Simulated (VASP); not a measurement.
# KZrO3 (Pm-3m) in VASP: a series of runs, part 2 of 2

VASP 6.6.1. Earlier steps stand in the parts before.

## Step 4: Single point, LDA

INCAR reads:

```
SYSTEM = KZrO3
  ALGO = Normal
  EDIFF = 1E-6
  ENCUT = 600
  GGA = CA
  GGA_COMPAT = .False.
  ISIF = 2
  ISMEAR = -1
  LASPH = .True.
  LCHARG = .True.
  LELF = .True.
  LREAL = .False.
  LVHAR = .True.
  LWAVE = .False.
  NBANDS = 28
  NELM = 120
  PREC = Accurate
  SIGMA = 0.1
```

KPOINTS reads:

```
k-points
0
Gamma
  5 5 5
  0 0 0
```

POSCAR reads:

```
KZrO3
1.0
    4.2382850000      0.0000000000      0.0000000000
    0.0000000000      4.2382850000      0.0000000000
    0.0000000000      0.0000000000      4.2382850000
K Zr O
1 1 3
Direct
    0.0000000000      0.0000000000      0.0000000000
    0.5000000000      0.5000000000      0.5000000000
    0.5000000000      0.5000000000      0.0000000000
    0.0000000000      0.5000000000      0.5000000000
    0.5000000000      0.0000000000      0.5000000000
```

Potentials or basis: VASP PAW LDA potentials, release 64 (K_sv, Zr_sv, O).

The run is started by

```
cat potpaw_LDA.64/K_sv/POTCAR potpaw_LDA.64/Zr_sv/POTCAR potpaw_LDA.64/O/POTCAR > POTCAR
mpirun -np 1 vasp_std > vasp.out
```

OUTCAR:

```text
SYSTEM = KZrO3
   EDIFF = 1E-6
   ENCUT = 600
   GGA = CA
   ISIF = 2
   ISMEAR = -1
   LASPH = .True.
   LREAL = .False.
   NELM = 120
   PREC = Accurate

 ion  position               nearest neighbor table
   1  0.000  0.000  0.000-   2 3.67   2 3.67   2 3.67   2 3.67   2 3.67   2 3.67   2 3.67   2 3.67

   2  0.500  0.500  0.500-   3 2.12   4 2.12   5 2.12   3 2.12   5 2.12   4 2.12   1 3.67   1 3.67
                             1 3.67   1 3.67   1 3.67   1 3.67   1 3.67   1 3.67
   3  0.500  0.500  0.000-   2 2.12   2 2.12
   4  0.000  0.500  0.500-   2 2.12   2 2.12
   5  0.500  0.000  0.500-   2 2.12   2 2.12

  LATTYP: Found a simple cubic cell.
 ALAT       =     4.2382850000

  Lattice vectors:

 A1 = (   4.2382850000,   0.0000000000,   0.0000000000)
 A2 = (   0.0000000000,   4.2382850000,   0.0000000000)
 A3 = (   0.0000000000,   0.0000000000,   4.2382850000)

Analysis of symmetry for initial positions (statically):
=====================================================================
 Subroutine PRICEL returns:
 Original cell was already a primitive cell.

 Routine SETGRP: Setting up the symmetry group for a
 simple cubic supercell.

 Subroutine GETGRP returns: Found 48 space group operations
 (whereof 48 operations were pure point group operations)
 out of a pool of 48 trial point group operations.

The static configuration has the point symmetry O_h .

Analysis of symmetry for dynamics (positions and initial velocities):
=====================================================================
 Subroutine PRICEL returns:
 Original cell was already a primitive cell.

 Routine SETGRP: Setting up the symmetry group for a
 simple cubic supercell.

 Subroutine GETGRP returns: Found 48 space group operations
 (whereof 48 operations were pure point group operations)
 out of a pool of 48 trial point group operations.

The dynamic configuration has the point symmetry O_h .

 Subroutine INISYM returns: Found 48 space group operations
 (whereof 48 operations are pure point group operations),
 and found     1 'primitive' translations

----------------------------------------------------------------------------------------

                                     Primitive cell

  volume of cell :      76.1326

  direct lattice vectors                    reciprocal lattice vectors
     4.238285000  0.000000000  0.000000000     0.235944492  0.000000000  0.000000000
     0.000000000  4.238285000  0.000000000     0.000000000  0.235944492  0.000000000
     0.000000000  0.000000000  4.238285000     0.000000000  0.000000000  0.235944492

  length of vectors
     4.238285000  4.238285000  4.238285000     0.235944492  0.235944492  0.235944492

  position of ions in fractional coordinates (direct lattice)
     0.000000000  0.000000000  0.000000000
     0.500000000  0.500000000  0.500000000
     0.500000000  0.500000000  0.000000000
     0.000000000  0.500000000  0.500000000
     0.500000000  0.000000000  0.500000000

  ion indices of the primitive-cell ions
   primitive index   ion index
                 1           1
                 2           2
                 3           3
                 4           4
                 5           5

----------------------------------------------------------------------------------------

 KPOINTS: k-points

Automatic generation of k-mesh.
 Grid dimensions read from file:
 generate k-points for:    5    5    5

 Generating k-lattice:

  Cartesian coordinates                     Fractional coordinates (reciprocal lattice)
     0.047188898  0.000000000  0.000000000     0.200000000  0.000000000  0.000000000
     0.000000000  0.047188898  0.000000000     0.000000000  0.200000000  0.000000000
     0.000000000  0.000000000  0.047188898     0.000000000  0.000000000  0.200000000

  Length of vectors
     0.047188898  0.047188898  0.047188898

  Shift w.r.t. Gamma in fractional coordinates (k-lattice)
     0.000000000  0.000000000  0.000000000

 Subroutine IBZKPT returns following result:
 ===========================================

 Found     10 irreducible k-points:

 Following reciprocal coordinates:
            Coordinates               Weight
  0.000000  0.000000  0.000000      1.000000
  0.200000  0.000000  0.000000      6.000000
  0.400000  0.000000  0.000000      6.000000
  0.200000  0.200000  0.000000     12.000000
  0.400000  0.200000  0.000000     24.000000
  0.400000  0.400000  0.000000     12.000000
  0.200000  0.200000  0.200000      8.000000
  0.400000  0.200000  0.200000     24.000000
  0.400000  0.400000  0.200000     24.000000
  0.400000  0.400000  0.400000      8.000000
   k-points           NKPTS =     10   k-points in BZ     NKDIM =     10   number of bands    NBANDS=     28
   number of dos      NEDOS =    301   number of ions     NIONS =      5
   total plane-waves  NPLWV =  46656
   dimension x,y,z NGX =    36 NGY =   36 NGZ =   36
   dimension x,y,z NGXF=    72 NGYF=   72 NGZF=   72
   ions per type =               1   1   3
   NGX,Y,Z   is equivalent  to a cutoff of  14.12, 14.12, 14.12 a.u.
   NGXF,Y,Z  is equivalent  to a cutoff of  28.24, 28.24, 28.24 a.u.
 SYSTEM =  KZrO3
   PREC   = accura    normal or accurate (medium, high low for compatibility)
   ISTART =      0    job   : 0-new  1-cont  2-samecut
   ICHARG =      2    charge: 1-file 2-atom 10-const
   ISPIN  =      1    spin polarized calculation?
   LNONCOLLINEAR =      F non collinear calculations
   LSORBIT =      F    spin-orbit coupling
   LASPH  =      T    aspherical Exc in radial PAW
   ENCUT  =  600.0 eV  44.10 Ry    6.64 a.u.   8.46  8.46  8.46*2*pi/ulx,y,z
   NELM   =    120;   NELMIN=  2; NELMDL= -5     # of ELM steps
   EDIFF  = 0.1E-05   stopping-criterion for ELM
   LREAL  =      F    real-space projection
[... 7 lines left out ...]
   TEBEG  =    0.0;   TEEND  =   0.0 temperature during run
   PSTRESS=    0.0 pullay stress
   NELECT =      39.0000    total number of electrons
   NUPDOWN=      -1.0000    fix difference up-down
   EMIN   =  10.00;   EMAX   =-10.00  energy-range for DOS
   EFERMI =   0.00;   METHOD = LEGACY
   ISMEAR =    -1;   SIGMA  =   0.10  broadening in eV -4-tet -1-fermi 0-gaus
   EFERMI_NEDOS =   21; number of points for ismear=-14 and -15
   IALGO  =     38    algorithm
   IMIX   =      4    mixing-type and parameters
     AMIX     =   0.40;   BMIX     =  1.00
     AMIX_MAG =   1.60;   BMIX_MAG =  1.00
  volume/ion in A,a.u.               =      15.23       102.75
  Fermi-wavevector in a.u.,A,eV,Ry     =   1.309904  2.475360 23.345544  1.715849
  Thomas-Fermi vector in A             =   2.440471
   LORBIT       =      0    0 simple, 1 ext, 2 COOP (PROOUT), +10 PAW based schemes
   GGA     = CA    functional components
   LHFCALC =     F    Hartree Fock is set to
   AEXX    =    0.0000 exact exchange contribution
   IVDW    =     0    specifies the selected vdW correction
   LEPSILON=     F    determine dielectric tensor
   LRPA    =     F    only Hartree local field effects (RPA)
 non-spin polarized calculation
  energy-cutoff  :      600.00
  volume of cell :       76.13
 maximum number of plane-waves:      2558
 NGX is ok and might be reduce to    36
   NGX = 17   NGY = 17   NGZ = 17

 number of electron      39.0000022 magnetization

 Free energy of the ion-electron system (eV)
  ---------------------------------------------------
  ext. energy  EPLUGINS =         0.00000000
  ---------------------------------------------------
  free energy    TOTEN  =       -39.99706333 eV

  energy without entropy =      -39.88385090  energy(sigma->0) =      -39.94045711

 E-fermi :   1.1957     XC(G=0): -10.4435

 val. band max:        1.0597818737   @ k =   0.0000   0.0000   0.0000
 cond. band min:       1.3376203068   @ k =   0.4000   0.4000   0.4000
 fundamental gap:      0.2778384332
 Fermi energy:         1.1956532539

 k-point     1 :       0.0000    0.0000    0.0000
  band No.  band energies     occupation
      1     -45.4110      2.00000
      2     -25.6049      2.00000
      3     -23.6780      2.00000
      4     -23.6780      2.00000
      5     -23.6780      2.00000
      6     -14.6260      2.00000
[... 20 lines left out ...]
     27       9.3384      0.00000
[... 257 lines left out ...]
      6     -13.5627      2.00000
[... 20 lines left out ...]
     27      11.3939      0.00000
     28      12.4709      0.00000

------------------------ aborting loop because EDIFF is reached ----------------------------------------

  FORCE on cell =-STRESS in cart. coord.  units (eV):
  Direction    XX          YY          ZZ          XY          YZ          ZX
  --------------------------------------------------------------------------------------
  -------------------------------------------------------------------------------------
  Total       -4.5614623     -4.5614623     -4.5614623     -0.0000000      0.0000000     -0.0000000
  in kB      -95.9940257    -95.9940257    -95.9940257     -0.0000000      0.0000000     -0.0000000
  external PRESSURE =     -95.9940257 kB  Pullay stress =       0.0000000 kB

 VOLUME and BASIS-vectors are now :
 -----------------------------------------------------------------------------
  energy-cutoff  :      600.00
  volume of cell :       76.13
      direct lattice vectors                 reciprocal lattice vectors
     4.238285000  0.000000000  0.000000000     0.235944492  0.000000000  0.000000000
     0.000000000  4.238285000  0.000000000     0.000000000  0.235944492  0.000000000
     0.000000000  0.000000000  4.238285000     0.000000000  0.000000000  0.235944492

 POSITION                                       TOTAL-FORCE (eV/Angst)
 -----------------------------------------------------------------------------------
      0.00000      0.00000      0.00000         0.000000      0.000000      0.000000
      2.11914      2.11914      2.11914         0.000000      0.000000      0.000000
      2.11914      2.11914      0.00000         0.000000      0.000000      0.000000
      0.00000      2.11914      2.11914         0.000000      0.000000      0.000000
      2.11914      0.00000      2.11914         0.000000      0.000000      0.000000
 -----------------------------------------------------------------------------------
    total drift:                                0.000000      0.000000      0.000000

  FREE ENERGIE OF THE ION-ELECTRON SYSTEM (eV)
  ---------------------------------------------------
  free  energy   TOTEN  =       -39.9970633291 eV

  energy  without entropy=      -39.8838508987  energy(sigma->0) =      -39.94045711
```

Run time: 22 s. Hardware: 1 thread of Intel Xeon Platinum 8488C (Sapphire Rapids), shared host; peak memory 0.18 GiB.

What came out:

```yaml
Free_energy: -39.9971 eV
Pressure: -9.6 GPa
Band_gap_on_the_k_mesh: zero (an odd number of electrons rules out a gap without spin polarisation)
```

Levels at points of the mesh, in eV from the Fermi level:
| k point | band 17 | band 18 | band 19 | band 20 | band 21 | band 22 | band 23 | band 24 |
| --- | --- | --- | --- | --- | --- | --- | --- | --- |
| (0.00, 0.00, 0.00) | -0.53 | -0.14 | -0.14 | -0.14 | 3.85 | 3.85 | 3.85 | 5.80 |

Caveat: the cell stands under tension; an odd number of electrons without spin polarisation forces a metal; a magnetic or distorted state may lie lower.

## Step 5: Summary

| level | potentials or basis | gap on the mesh (eV) | pressure (GPa) |
| --- | --- | --- | --- |
| BLYP | VASP PAW PBE potentials, release 64 (K_sv, Zr_sv, O) | none | 1.2 |
| PBEsol | VASP PAW PBE potentials, release 64 (K_sv, Zr_sv, O) | none | -6.1 |
| LDA | VASP PAW LDA potentials, release 64 (K_sv, Zr_sv, O) | none | -9.6 |

Alike in all rows: task single point; no spin polarisation; cell as given; k mesh 5 × 5 × 5; cutoff (eV) 600; smearing fermi-dirac 0.1 eV.

Caveats: an odd number of electrons without spin polarisation forces a metal; a magnetic or distorted state may lie lower; the PAW data sets were made with another functional, which shifts forces and pressure a little (at least some runs); the cell stands under tension (at least some runs).

Absolute energies hang on the potentials; compare differences alone.
